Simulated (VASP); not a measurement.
# BaRh2 (Fd-3m) in VASP: notebook

Aim: see how the results for BaRh2 move with the level of theory and the settings. Levels: LDA, PBEsol, BLYP+D3(BJ). Tasks: single point.

Program: VASP 6.6.1. These are calculated values, not measurements. Logs are shortened: lines on timing, memory, paths and dates and some standing lists are left out, and cuts for length are marked.

## 1. The crystal as given

The structure is cubic, space group Fd-3m (No. 227). The conventional cell has a = 7.694 Å, b = 7.694 Å, c = 7.694 Å, α = 90.00°, β = 90.00°, γ = 90.00°. Around Ba (site symmetry -43m) lie 12 Rh at 3.19 Å and 4 Ba at 3.33 Å. Rh (site symmetry -3m) has 6 Rh at 2.72 Å as nearest neighbours.

The cell comes from a database or a generator and needn't be the stable form of this composition.

## 2. Single point, LDA

File INCAR:

```
SYSTEM = BaRh2
ALGO     = Normal         ! electronic algorithm
EDIFF    = 1E-7           ! SCF threshold, eV
ENCUT    = 520            ! plane-wave cutoff, eV
GGA      = CA             ! functional
ISIF     = 2              ! what is computed and relaxed
ISMEAR   = -1             ! smearing method
LASPH    = .TRUE.         ! aspherical terms in the spheres
LCHARG   = .FALSE.        ! write CHGCAR
LREAL    = .FALSE.        ! projectors in reciprocal space
LWAVE    = .FALSE.        ! write WAVECAR
NBANDS   = 49             ! bands
NELM     = 60             ! most SCF steps
PREC     = Accurate       ! precision mode
SIGMA    = 0.15           ! smearing width, eV
```

File KPOINTS:

```
k-points
0
G
  5 5 5
  0 0 0
```

File POSCAR:

```
BaRh2
1.0
    0.0000000000      3.8471236034      3.8471236034
    3.8471236034      0.0000000000      3.8471236034
    3.8471236034      3.8471236034      0.0000000000
Ba Rh
2 4
Direct
    0.5000000000      0.5000000000      0.5000000000
    0.7500000000      0.7500000000      0.7500000000
    0.1250000000      0.1250000000      0.6250000000
    0.1250000000      0.6250000000      0.1250000000
    0.1250000000      0.1250000000      0.1250000000
    0.6250000000      0.1250000000      0.1250000000
```

Potentials or basis: VASP PAW LDA potentials, release 64 (Ba_sv, Rh_pv).

Started as:

```sh
$ cat potpaw_LDA.64/Ba_sv/POTCAR potpaw_LDA.64/Rh_pv/POTCAR > POTCAR
$ mpirun -np 1 vasp_std > vasp.out
```

OUTCAR:

```text
SYSTEM = BaRh2
   EDIFF = 1E-7
   ENCUT = 520
   GGA = CA
   ISIF = 2
   ISMEAR = -1
   LASPH = .TRUE.
   LREAL = .FALSE.
   NELM = 60
   PREC = Accurate

 ion  position               nearest neighbor table
   1  0.500  0.500  0.500-   3 3.19   4 3.19   5 3.19   3 3.19   5 3.19   6 3.19   4 3.19   5 3.19
                             6 3.19   3 3.19   4 3.19   6 3.19   2 3.33   2 3.33   2 3.33   2 3.33
   2  0.750  0.750  0.750-   3 3.19   4 3.19   6 3.19   4 3.19   5 3.19   6 3.19   3 3.19   5 3.19
                             6 3.19   3 3.19   4 3.19   5 3.19   1 3.33   1 3.33   1 3.33   1 3.33
   3  0.125  0.125  0.625-   5 2.72   4 2.72   5 2.72   6 2.72   4 2.72   6 2.72   1 3.19   2 3.19
                             1 3.19   2 3.19   1 3.19   2 3.19
   4  0.125  0.625  0.125-   5 2.72   3 2.72   3 2.72   5 2.72   6 2.72   6 2.72   2 3.19   1 3.19
                             2 3.19   2 3.19   1 3.19   1 3.19
   5  0.125  0.125  0.125-   3 2.72   4 2.72   6 2.72   3 2.72   4 2.72   6 2.72   1 3.19   2 3.19
                             1 3.19   2 3.19   1 3.19   2 3.19
   6  0.625  0.125  0.125-   5 2.72   3 2.72   4 2.72   3 2.72   4 2.72   5 2.72   2 3.19   1 3.19
                             1 3.19   2 3.19   2 3.19   1 3.19

  LATTYP: Found a face centered cubic cell.
 ALAT       =     7.6942472068

  Lattice vectors:

 A1 = (   0.0000000000,   3.8471236034,   3.8471236034)
 A2 = (   3.8471236034,   0.0000000000,   3.8471236034)
 A3 = (   3.8471236034,   3.8471236034,   0.0000000000)

Analysis of symmetry for initial positions (statically):
=====================================================================
 Subroutine PRICEL returns:
 Original cell was already a primitive cell.

 Routine SETGRP: Setting up the symmetry group for a
 face centered cubic supercell.

 Subroutine GETGRP returns: Found 48 space group operations
 (whereof 24 operations were pure point group operations)
 out of a pool of 48 trial point group operations.

The static configuration has the point symmetry T_d .
 The point group associated with its full space group is O_h .

Analysis of symmetry for dynamics (positions and initial velocities):
=====================================================================
 Subroutine PRICEL returns:
 Original cell was already a primitive cell.

 Routine SETGRP: Setting up the symmetry group for a
 face centered cubic supercell.

 Subroutine GETGRP returns: Found 48 space group operations
 (whereof 24 operations were pure point group operations)
 out of a pool of 48 trial point group operations.

The dynamic configuration has the point symmetry T_d .
 The point group associated with its full space group is O_h .

 Subroutine INISYM returns: Found 48 space group operations
 (whereof 24 operations are pure point group operations),
 and found     1 'primitive' translations

----------------------------------------------------------------------------------------

                                     Primitive cell

  volume of cell :     113.8776

  direct lattice vectors                    reciprocal lattice vectors
     0.000000000  3.847123603  3.847123603    -0.129967230  0.129967230  0.129967230
     3.847123603  0.000000000  3.847123603     0.129967230 -0.129967230  0.129967230
     3.847123603  3.847123603  0.000000000     0.129967230  0.129967230 -0.129967230

  length of vectors
     5.440654376  5.440654376  5.440654376     0.225109846  0.225109846  0.225109846

  position of ions in fractional coordinates (direct lattice)
     0.500000000  0.500000000  0.500000000
     0.750000000  0.750000000  0.750000000
     0.125000000  0.125000000  0.625000000
     0.125000000  0.625000000  0.125000000
     0.125000000  0.125000000  0.125000000
     0.625000000  0.125000000  0.125000000

  ion indices of the primitive-cell ions
   primitive index   ion index
                 1           1
                 2           2
                 3           3
                 4           4
                 5           5
                 6           6

----------------------------------------------------------------------------------------

 KPOINTS: k-points

Automatic generation of k-mesh.
 Grid dimensions read from file:
 generate k-points for:    5    5    5

 Generating k-lattice:

  Cartesian coordinates                     Fractional coordinates (reciprocal lattice)
    -0.025993446  0.025993446  0.025993446     0.200000000  0.000000000  0.000000000
     0.025993446 -0.025993446  0.025993446     0.000000000  0.200000000  0.000000000
     0.025993446  0.025993446 -0.025993446     0.000000000  0.000000000  0.200000000

  Length of vectors
     0.045021969  0.045021969  0.045021969

  Shift w.r.t. Gamma in fractional coordinates (k-lattice)
     0.000000000  0.000000000  0.000000000

 Subroutine IBZKPT returns following result:
 ===========================================

 Found     10 irreducible k-points:

 Following reciprocal coordinates:
            Coordinates               Weight
  0.000000  0.000000  0.000000      1.000000
  0.200000  0.000000  0.000000      8.000000
  0.400000  0.000000  0.000000      8.000000
  0.200000  0.200000  0.000000      6.000000
  0.400000  0.200000  0.000000     24.000000
 -0.400000  0.200000  0.000000     24.000000
 -0.200000  0.200000  0.000000     12.000000
  0.400000  0.400000  0.000000      6.000000
 -0.400000  0.400000  0.000000     12.000000
 -0.400000  0.400000  0.200000     24.000000
   k-points           NKPTS =     10   k-points in BZ     NKDIM =     10   number of bands    NBANDS=     49
   number of dos      NEDOS =    301   number of ions     NIONS =      6
   total plane-waves  NPLWV =  64000
   dimension x,y,z NGX =    40 NGY =   40 NGZ =   40
   dimension x,y,z NGXF=    80 NGYF=   80 NGZF=   80
   ions per type =               2   4
   NGX,Y,Z   is equivalent  to a cutoff of  12.22, 12.22, 12.22 a.u.
   NGXF,Y,Z  is equivalent  to a cutoff of  24.44, 24.44, 24.44 a.u.
 SYSTEM =  BaRh2
   PREC   = accura    normal or accurate (medium, high low for compatibility)
   ISTART =      0    job   : 0-new  1-cont  2-samecut
   ICHARG =      2    charge: 1-file 2-atom 10-const
   ISPIN  =      1    spin polarized calculation?
   LNONCOLLINEAR =      F non collinear calculations
   LSORBIT =      F    spin-orbit coupling
   LASPH  =      T    aspherical Exc in radial PAW
   ENCUT  =  520.0 eV  38.22 Ry    6.18 a.u.  10.12 10.12 10.12*2*pi/ulx,y,z
   NELM   =     60;   NELMIN=  2; NELMDL= -5     # of ELM steps
   EDIFF  = 0.1E-06   stopping-criterion for ELM
   LREAL  =      F    real-space projection
   EDIFFG = 0.1E-05   stopping-criterion for IOM
   NSW    =      0    number of steps for IOM
   IBRION =     -1    ionic relax: 0-MD 1-quasi-New 2-CG
   NFREE  =      0    steps in history (QN), initial steepest desc. (CG)
   ISIF   =      2    stress and relaxation
   ISYM   =      2    0-nonsym 1-usesym 2-fastsym
   POTIM  = 0.5000    time-step for ionic-motion
   TEBEG  =    0.0;   TEEND  =   0.0 temperature during run
   PSTRESS=    0.0 pullay stress
   NELECT =      80.0000    total number of electrons
   NUPDOWN=      -1.0000    fix difference up-down
   EMIN   =  10.00;   EMAX   =-10.00  energy-range for DOS
   EFERMI =   0.00;   METHOD = LEGACY
   ISMEAR =    -1;   SIGMA  =   0.15  broadening in eV -4-tet -1-fermi 0-gaus
   EFERMI_NEDOS =   21; number of points for ismear=-14 and -15
   IALGO  =     38    algorithm
   IMIX   =      4    mixing-type and parameters
     AMIX     =   0.40;   BMIX     =  1.00
     AMIX_MAG =   1.60;   BMIX_MAG =  1.00
  volume/ion in A,a.u.               =      18.98       128.08
  Fermi-wavevector in a.u.,A,eV,Ry     =   1.455321  2.750157 28.816570  2.117958
  Thomas-Fermi vector in A             =   2.572369
   LORBIT       =      0    0 simple, 1 ext, 2 COOP (PROOUT), +10 PAW based schemes
   GGA     = CA    functional components
   LHFCALC =     F    Hartree Fock is set to
   AEXX    =    0.0000 exact exchange contribution
   IVDW    =     0    specifies the selected vdW correction
   LEPSILON=     F    determine dielectric tensor
   LRPA    =     F    only Hartree local field effects (RPA)
 non-spin polarized calculation
  energy-cutoff  :      520.00
  volume of cell :      113.88
 maximum number of plane-waves:      3119
   NGX = 21   NGY = 21   NGZ = 21

 number of electron      79.9999996 magnetization

 Free energy of the ion-electron system (eV)
  ---------------------------------------------------
  ext. energy  EPLUGINS =         0.00000000
  ---------------------------------------------------
  free energy    TOTEN  =       -39.86050410 eV

  energy without entropy =      -39.36887716  energy(sigma->0) =      -39.61469063

 E-fermi :   7.2536     XC(G=0): -12.4045

 val. band max:        7.1685450401   @ k =  -0.4000   0.2000   0.0000
 cond. band min:       7.2885377092   @ k =  -0.4000   0.4000   0.0000
 fundamental gap:      0.1199926692
 Fermi energy:         7.2536246893

 k-point     1 :       0.0000    0.0000    0.0000
  band No.  band energies     occupation
      1     -38.6712      2.00000
      2     -38.3049      2.00000
      3     -38.3049      2.00000
      4     -38.3049      2.00000
      5     -38.1445      2.00000
      6     -38.1445      2.00000
[... 41 lines left out ...]
     48      11.5307      0.00000
     49      11.5307      0.00000

 k-point     2 :       0.2000    0.0000    0.0000
  band No.  band energies     occupation
      1     -38.6383      2.00000
      2     -38.3048      2.00000
      3     -38.2919      2.00000
      4     -38.2919      2.00000
      5     -38.1361      2.00000
      6     -38.1361      2.00000
[... 41 lines left out ...]
     48      11.4337      0.00000
     49      11.4337      0.00000

 k-point     3 :       0.4000    0.0000    0.0000
  band No.  band energies     occupation
      1     -38.5751      2.00000
      2     -38.3040      2.00000
      3     -38.2702      2.00000
      4     -38.2702      2.00000
      5     -38.1054      2.00000
      6     -38.1054      2.00000
[... 353 lines left out ...]
     48      11.9743      0.00000
     49      12.1968      0.00000

 k-point    10 :      -0.4000    0.4000    0.2000
  band No.  band energies     occupation
      1     -38.4989      2.00000
      2     -38.3887      2.00000
      3     -38.2300      2.00000
      4     -38.2264      2.00000
      5     -38.1244      2.00000
      6     -38.1179      2.00000
[... 41 lines left out ...]
     48      11.8982      0.00000
     49      12.2988      0.00000

------------------------ aborting loop because EDIFF is reached ----------------------------------------

  FORCE on cell =-STRESS in cart. coord.  units (eV):
  Direction    XX          YY          ZZ          XY          YZ          ZX
  --------------------------------------------------------------------------------------
  -------------------------------------------------------------------------------------
  Total        1.9585523      1.9585523      1.9585523      0.0000000      0.0000000     -0.0000000
  in kB       27.5554396     27.5554396     27.5554396      0.0000000      0.0000000     -0.0000000
  external PRESSURE =      27.5554396 kB  Pullay stress =       0.0000000 kB

 VOLUME and BASIS-vectors are now :
 -----------------------------------------------------------------------------
  energy-cutoff  :      520.00
  volume of cell :      113.88
      direct lattice vectors                 reciprocal lattice vectors
     0.000000000  3.847123603  3.847123603    -0.129967230  0.129967230  0.129967230
     3.847123603  0.000000000  3.847123603     0.129967230 -0.129967230  0.129967230
     3.847123603  3.847123603  0.000000000     0.129967230  0.129967230 -0.129967230

 POSITION                                       TOTAL-FORCE (eV/Angst)
 -----------------------------------------------------------------------------------
      3.84712      3.84712      3.84712        -0.000000     -0.000000     -0.000000
      5.77069      5.77069      5.77069         0.000000      0.000000      0.000000
      2.88534      2.88534      0.96178         0.000000     -0.000000     -0.000000
      2.88534      0.96178      2.88534         0.000000     -0.000000     -0.000000
      0.96178      0.96178      0.96178         0.000000     -0.000000     -0.000000
      0.96178      2.88534      2.88534         0.000000     -0.000000     -0.000000
 -----------------------------------------------------------------------------------
    total drift:                                0.000000     -0.000000      0.000000

  FREE ENERGIE OF THE ION-ELECTRON SYSTEM (eV)
  ---------------------------------------------------
  free  energy   TOTEN  =       -39.8605040972 eV

  energy  without entropy=      -39.3688771645  energy(sigma->0) =      -39.61469063
```

It used 36 s of CPU time on 1 thread of Intel(R) Xeon(R) Platinum 8488C (Sapphire Rapids) (shared host), which was overloaded at the time.

What came out:

| Item | Value |
| --- | --- |
| Free energy | -39.8605 eV |
| Pressure | 2.8 GPa |
| Band gap on the k mesh | none (metal or under the smearing width) |

Levels at points of the mesh, in eV from the Fermi level:
| k point | band 38 | band 39 | band 40 | band 41 | band 42 | band 43 |
| --- | --- | --- | --- | --- | --- | --- |
| (0.00, 0.00, 0.00) | -0.37 | 0.31 | 0.31 | 1.48 | 1.48 | 1.48 |

Spin-orbit coupling is left out, which matters for the levels of Ba.

## 3. Single point, PBEsol

This run uses another cell than the first one, of 19.53 Å³/atom, 1.029 times its volume.

File INCAR:

```
SYSTEM = BaRh2
PREC = Accurate ; ENCUT = 520
EDIFF = 1E-6 ; ISMEAR = -1
SIGMA = 0.15 ; LREAL = .False.
LASPH = .True. ; NELM = 100
ALGO = Normal ; ISIF = 2
LWAVE = .False. ; LCHARG = .False.
GGA = PS ; NBANDS = 49
```

File KPOINTS:

```
regular mesh
0
Gamma
  5 5 5
  0 0 0
```

POSCAR, as its differences from that of step 2:

```diff
@@ -2,5 +2,5 @@
 1.0
-    0.0000000000      3.8471236034      3.8471236034
-    3.8471236034      0.0000000000      3.8471236034
-    3.8471236034      3.8471236034      0.0000000000
+    0.0000000000      3.8838855485      3.8838855485
+    3.8838855485      0.0000000000      3.8838855485
+    3.8838855485      3.8838855485      0.0000000000
 Ba Rh
```

Potentials or basis: VASP PAW PBE potentials, release 64 (Ba_sv, Rh_pv).

Started as:

```sh
$ cat potpaw_PBE.64/Ba_sv/POTCAR potpaw_PBE.64/Rh_pv/POTCAR > POTCAR
$ mpirun -np 1 vasp_std > vasp.out
```

It used 45 s of CPU time on 1 thread of Intel(R) Xeon(R) Platinum 8488C (Sapphire Rapids), with other jobs on the host, which was overloaded at the time.

The run converged. Its results:

```
Free energy            : -37.3167 eV
Pressure               : 2.2 GPa
Band gap on the k mesh : none (metal or under the smearing width)
```

Levels at points of the mesh, in eV from the Fermi level:
| k point | band 37 | band 38 | band 39 | band 40 | band 41 | band 42 | band 43 | band 44 |
| --- | --- | --- | --- | --- | --- | --- | --- | --- |
| (0.00, 0.00, 0.00) | -0.36 | -0.36 | 0.34 | 0.34 | 1.41 | 1.41 | 1.41 | 2.14 |

Caveat: the PAW data sets were made with another functional, which shifts forces and pressure a little.

(Continued in part 2 of 2.)
